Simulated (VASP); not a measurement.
# GaSi30 (a cell with a defect) in VASP: single point with PBE0

Aim: the single point of GaSi30 (a cell with a defect) with PBE0.

All numbers are computed with VASP 6.6.1; they aren't measurements. Logs are shortened: lines on timing, memory, paths and dates and some standing lists are left out, and cuts for length are marked.

### 1 The cell of the first run

The cell holds a defect, 31 atoms: a = 9.474 Å, b = 9.474 Å, c = 9.474 Å, α = 109.47°, β = 109.47°, γ = 109.47°.

### 2 Single point, PBE0, collinear spin

The input, POSCAR:

```
GaSi30
1.0
   -5.4697269702      5.4697269702      5.4697269702
    5.4697269702     -5.4697269702      5.4697269702
    5.4697269702      5.4697269702     -5.4697269702
Si Ga
30 1
Direct
    0.0000000000      0.0000000000      0.2500000000
    0.0000000000      0.2500000000      0.0000000000
    0.0000000000      0.5000000000      0.7500000000
    0.0000000000      0.7500000000      0.5000000000
    0.2500000000      0.0000000000      0.0000000000
    0.2500000000      0.2500000000      0.7500000000
    0.2500000000      0.7500000000      0.2500000000
    0.5000000000      0.0000000000      0.7500000000
    0.5000000000      0.2500000000      0.5000000000
    0.5000000000      0.5000000000      0.2500000000
    0.5000000000      0.7500000000      0.0000000000
    0.7500000000      0.0000000000      0.5000000000
    0.7500000000      0.2500000000      0.2500000000
    0.7500000000      0.5000000000      0.0000000000
    0.7500000000      0.7500000000      0.7500000000
    0.0000000000      0.0000000000      0.5000000000
    0.0000000000      0.2500000000      0.2500000000
    0.0000000000      0.5000000000      0.0000000000
    0.0000000000      0.7500000000      0.7500000000
    0.2500000000      0.0000000000      0.2500000000
    0.2500000000      0.2500000000      0.0000000000
    0.2500000000      0.5000000000      0.7500000000
    0.2500000000      0.7500000000      0.5000000000
    0.5000000000      0.0000000000      0.0000000000
    0.5000000000      0.2500000000      0.7500000000
    0.5000000000      0.7500000000      0.2500000000
    0.7500000000      0.0000000000      0.7500000000
    0.7500000000      0.2500000000      0.5000000000
    0.7500000000      0.5000000000      0.2500000000
    0.7500000000      0.7500000000      0.0000000000
    0.5000000000      0.5000000000      0.5000000000
```

The input, INCAR.step1:

```
PREC     = Accurate       # precision mode
ENCUT    = 400            # plane-wave cutoff, eV
EDIFF    = 1E-5           # SCF threshold, eV
ISMEAR   = -1             # smearing method
SIGMA    = 0.01           # smearing width, eV
LREAL    = Auto         
LASPH    = T              # aspherical terms in the spheres
NELM     = 200            # most SCF steps
ALGO     = Normal         # electronic algorithm
ISIF     = 2              # what is computed and relaxed
LWAVE    = T              # write WAVECAR
LCHARG   = F              # write CHGCAR
ISPIN    = 2              # spin polarisation
MAGMOM   = 0 0 0 0 0.01 0.02 0.02 0 0.01 0.01 0 0.01 0 0.01 -0.01 0.01 -0.03 0.01 0 0.02 0.02 0.17 0.17 0 0.01 0.01 0 0 0 0 0 # initial moments
LORBIT   = 11             # projections on sites
NUPDOWN  = 1.0            # fixed moment
NBANDS   = 92             # bands
GGA      = PE             # functional
NELECT   = 135.0        
GGA_COMPAT= F
```

The input, INCAR.step2:

```
PREC     = Accurate       # precision mode
ENCUT    = 400            # plane-wave cutoff, eV
EDIFF    = 1E-6           # SCF threshold, eV
ISMEAR   = -1             # smearing method
SIGMA    = 0.01           # smearing width, eV
LREAL    = Auto         
LASPH    = T              # aspherical terms in the spheres
NELM     = 200            # most SCF steps
ALGO     = Normal         # electronic algorithm
ISIF     = 2              # what is computed and relaxed
LWAVE    = F              # write WAVECAR
LCHARG   = F              # write CHGCAR
ISPIN    = 2              # spin polarisation
MAGMOM   = 0 0 0 0 0.01 0.02 0.02 0 0.01 0.01 0 0.01 0 0.01 -0.01 0.01 -0.03 0.01 0 0.02 0.02 0.17 0.17 0 0.01 0.01 0 0 0 0 0 # initial moments
LORBIT   = 11             # projections on sites
NUPDOWN  = 1.0            # fixed moment
GGA      = PE             # functional
LHFCALC  = T              # exact exchange
AEXX     = 0.25           # exact-exchange fraction
PRECFOCK = Fast         
NBANDS   = 92             # bands
ISTART   = 1            
NELECT   = 135.0        
GGA_COMPAT= F
```

The input, KPOINTS:

```
Automatic mesh
0
Gamma
  1 1 1
  0.25 0.25 0.25
```

Potentials or basis: VASP PAW PBE potentials, release 64 (Si, Ga_d).

Launch:

```bash
cat potpaw_PBE.64/Si/POTCAR potpaw_PBE.64/Ga_d/POTCAR > POTCAR
cp INCAR.step1 INCAR
mpirun -np 1 vasp_std > vasp.out
cp INCAR.step2 INCAR
mpirun -np 1 vasp_std > vasp.out
```

OUTCAR:

```text
PREC = Accurate
   ENCUT = 400
   EDIFF = 1E-6
   ISMEAR = -1
   LREAL = Auto
   LASPH = T
   NELM = 200
   ISIF = 2
   ISPIN = 2
   LORBIT = 11
   NUPDOWN = 1.0
   GGA = PE
   LHFCALC = T
   AEXX = 0.25
   PRECFOCK = Fast
   ISTART = 1
   NELECT = 135.0

 ion  position               nearest neighbor table
   1  0.000  0.000  0.250-  16 2.37  17 2.37  20 2.37  30 2.37
   2  0.000  0.250  0.000-  17 2.37  18 2.37  21 2.37  27 2.37
   3  0.000  0.500  0.750-  18 2.37  19 2.37  22 2.37  28 2.37
   4  0.000  0.750  0.500-  16 2.37  19 2.37  23 2.37  29 2.37
   5  0.250  0.000  0.000-  19 2.37  20 2.37  21 2.37  24 2.37
   6  0.250  0.250  0.750-  16 2.37  21 2.37  22 2.37  25 2.37
[... 8 lines left out ...]
  15  0.750  0.750  0.750-  19 2.37  27 2.37  30 2.37  31 2.37
  16  0.000  0.000  0.500-   1 2.37   4 2.37   6 2.37  12 2.37
  17  0.000  0.250  0.250-   1 2.37   2 2.37  13 2.37
  18  0.000  0.500  0.000-   2 2.37   3 2.37   7 2.37  14 2.37
  19  0.000  0.750  0.750-   3 2.37   4 2.37   5 2.37  15 2.37
  20  0.250  0.000  0.250-   1 2.37   5 2.37   7 2.37   9 2.37
  21  0.250  0.250  0.000-   2 2.37   5 2.37   6 2.37  10 2.37
  22  0.250  0.500  0.750-   3 2.37   6 2.37  11 2.37
  23  0.250  0.750  0.500-   4 2.37   7 2.37   8 2.37
  24  0.500  0.000  0.000-   5 2.37   8 2.37  11 2.37  13 2.37
  25  0.500  0.250  0.750-   6 2.37   8 2.37   9 2.37  14 2.37
  26  0.500  0.750  0.250-   7 2.37  10 2.37  11 2.37  12 2.37
  27  0.750  0.000  0.750-   2 2.37   8 2.37  12 2.37  15 2.37
  28  0.750  0.250  0.500-   3 2.37   9 2.37  12 2.37  13 2.37
  29  0.750  0.500  0.250-   4 2.37  10 2.37  13 2.37  14 2.37
  30  0.750  0.750  0.000-   1 2.37  11 2.37  14 2.37  15 2.37
  31  0.500  0.500  0.500-   9 2.37  10 2.37  15 2.37

  LATTYP: Found a body centered cubic cell.
 ALAT       =    10.9394539404

  Lattice vectors:

 A1 = (  -5.4697269702,   5.4697269702,   5.4697269702)
 A2 = (   5.4697269702,  -5.4697269702,   5.4697269702)
 A3 = (   5.4697269702,   5.4697269702,  -5.4697269702)

Analysis of symmetry for initial positions (statically):
=====================================================================
 Subroutine PRICEL returns:
 Original cell was already a primitive cell.

 Routine SETGRP: Setting up the symmetry group for a
 body centered cubic supercell.

 Subroutine GETGRP returns: Found  6 space group operations
 (whereof  2 operations were pure point group operations)
 out of a pool of 48 trial point group operations.

The static configuration has the point symmetry C_1h.
[... 210 lines left out ...]

 Free energy of the ion-electron system (eV)
  ---------------------------------------------------
  ext. energy  EPLUGINS =         0.00000000
  ---------------------------------------------------
  free energy    TOTEN  =      -191.07881960 eV

  energy without entropy =     -191.07881960  energy(sigma->0) =     -191.07881960

 E-fermi :   5.8896     XC(G=0):  -7.3596

 val. band max:        5.5720238340   @ k =   0.2500   0.2500   0.2500
 cond. band min:       6.7232972673   @ k =   0.2500   0.2500   0.2500
 fundamental gap:      1.1512734332
 Fermi energy:         5.7245099459

 spin component 1

 k-point     1 :       0.2500    0.2500    0.2500
  band No.  band energies     occupation
      1     -12.7591      1.00000
      2     -12.7436      1.00000
      3     -12.7374      1.00000
      4     -12.6221      1.00000
      5     -12.6215      1.00000
      6      -7.8742      1.00000
[... 71 lines left out ...]
     78       7.7247      0.00000
     79       7.7597      0.00000
 Fermi energy:         5.8896107651

 spin component 2

 k-point     1 :       0.2500    0.2500    0.2500
  band No.  band energies     occupation
      1     -12.7606      1.00000
      2     -12.7407      1.00000
      3     -12.7387      1.00000
      4     -12.6212      1.00000
      5     -12.6198      1.00000
      6      -7.8456      1.00000
[... 71 lines left out ...]
     78       7.7508      0.00000
     79       7.7906      0.00000
 [bands above 79 left out]

------------------------ aborting loop because EDIFF is reached ----------------------------------------

  FORCE on cell =-STRESS in cart. coord.  units (eV):
  Direction    XX          YY          ZZ          XY          YZ          ZX
  --------------------------------------------------------------------------------------
  -------------------------------------------------------------------------------------
  Total       12.4863867     10.1155777     10.1155777      4.0223187     -1.8248446      4.0223186
  in kB       30.5626090     24.7596405     24.7596405      9.8453265     -4.4666253      9.8453262
  external PRESSURE =      26.6939633 kB  Pullay stress =       0.0000000 kB

 VOLUME and BASIS-vectors are now :
 -----------------------------------------------------------------------------
  energy-cutoff  :      400.00
  volume of cell :      654.57
      direct lattice vectors                 reciprocal lattice vectors
    -5.469726970  5.469726970  5.469726970     0.000000000  0.091412241  0.091412241
     5.469726970 -5.469726970  5.469726970     0.091412241  0.000000000  0.091412241
     5.469726970  5.469726970 -5.469726970     0.091412241  0.091412241  0.000000000

 POSITION                                       TOTAL-FORCE (eV/Angst)
 -----------------------------------------------------------------------------------
      1.36743      1.36743     -1.36743         0.017665     -0.501938     -0.067001
      1.36743     -1.36743      1.36743         0.017665     -0.067001     -0.501938
      6.83716      1.36743     -1.36743        -0.121118      0.186658      0.101128
      6.83716     -1.36743      1.36743        -0.121118      0.101128      0.186658
     -1.36743      1.36743      1.36743        -0.005572     -0.025726     -0.025726
      4.10230      4.10230     -1.36743         0.149796     -0.090542      0.049920
[... 23 lines left out ...]
      0.00000      0.00000      8.20459         0.074651      0.285606      0.133239
      2.73486      2.73486      2.73486         0.003482     -0.029216     -0.029216
 -----------------------------------------------------------------------------------
    total drift:                               -0.000238     -0.004529      0.004903

  FREE ENERGIE OF THE ION-ELECTRON SYSTEM (eV)
  ---------------------------------------------------
  free  energy   TOTEN  =      -191.0788195983 eV

  energy  without entropy=     -191.0788195983  energy(sigma->0) =     -191.07881960

 total charge

# of ion       s       p       d       tot
------------------------------------------
    1        0.751   0.962   0.000   1.713
    2        0.751   0.962   0.000   1.713
    3        0.753   0.962   0.000   1.715
    4        0.753   0.962   0.000   1.715
    5        0.760   0.969   0.000   1.729
    6        0.753   0.963   0.000   1.716
[... 23 lines left out ...]
   30        0.755   0.968   0.000   1.722
   31        0.905   0.828   9.976  11.709
--------------------------------------------------
tot         23.669  29.645   9.976  63.290

 magnetization (x)

# of ion       s       p       d       tot
------------------------------------------
    1        0.000   0.003   0.000   0.004
    2        0.000   0.003   0.000   0.004
    3       -0.001   0.001   0.000   0.001
    4       -0.001   0.001   0.000   0.001
    5        0.002   0.009   0.000   0.010
    6        0.000   0.010   0.000   0.011
[... 23 lines left out ...]
   30        0.000   0.002   0.000   0.002
   31       -0.001  -0.004   0.002  -0.003
--------------------------------------------------
tot          0.072   0.334   0.002   0.408
```

Run time: 52 min. Hardware: 1 thread of Intel Xeon 8259CL, shared host; peak memory 0.83 GiB.

Results:

```yaml
Free_energy: -191.0788 eV
Largest_force: 0.704 eV/Å
Net_moment: 1.00 μB per cell
Site_moments: Si +0.00, +0.01, -0.00, -0.01, -0.03, +0.16 (each value once); Ga -0.00 μB
Valence_electrons_inside_the_program's_atomic_spheres: Si 1.71, 1.72, 1.73, 1.74, 1.69 (each value once); Ga 11.71
```

Forces in eV/Å, atoms in the order of the input:
```
Si   0.018 -0.502 -0.067
Si   0.018 -0.067 -0.502
Si  -0.121  0.187  0.101
Si  -0.121  0.101  0.187
Si  -0.006 -0.026 -0.026
Si   0.150 -0.091  0.050
Si   0.150  0.050 -0.091
Si   0.006 -0.231 -0.017
Si  -0.057  0.094 -0.651
Si  -0.057 -0.651  0.094
Si   0.006 -0.017 -0.231
Si  -0.006 -0.021 -0.103
Si  -0.424  0.112  0.112
Si  -0.006 -0.103 -0.021
Si   0.703  0.029  0.029
Si  -0.005 -0.049  0.022
Si   0.022  0.369  0.369
Si  -0.005  0.022 -0.049
Si  -0.055 -0.044 -0.044
Si  -0.060  0.100 -0.108
Si  -0.060 -0.108  0.100
Si  -0.025  0.022  0.312
Si  -0.025  0.312  0.022
Si   0.099  0.014  0.014
Si  -0.122  0.169 -0.075
Si  -0.122 -0.075  0.169
Si   0.075  0.133  0.286
Si  -0.024 -0.045  0.058
Si  -0.024  0.058 -0.045
Si   0.075  0.286  0.133
Ga   0.003 -0.029 -0.029
```

Caveat: the k points lie up to 0.81 Å⁻¹ apart, too coarse for converged energies, forces and pressures; the cell carries a net charge on a neutralising background, which shifts energy and pressure; the cell is charged against a uniform background, so pressure and absolute levels hang on convention; the PAW data sets were made with another functional, which shifts forces and pressure a little; the total moment is fixed, so each spin has its own Fermi level and the state may be an excited one.
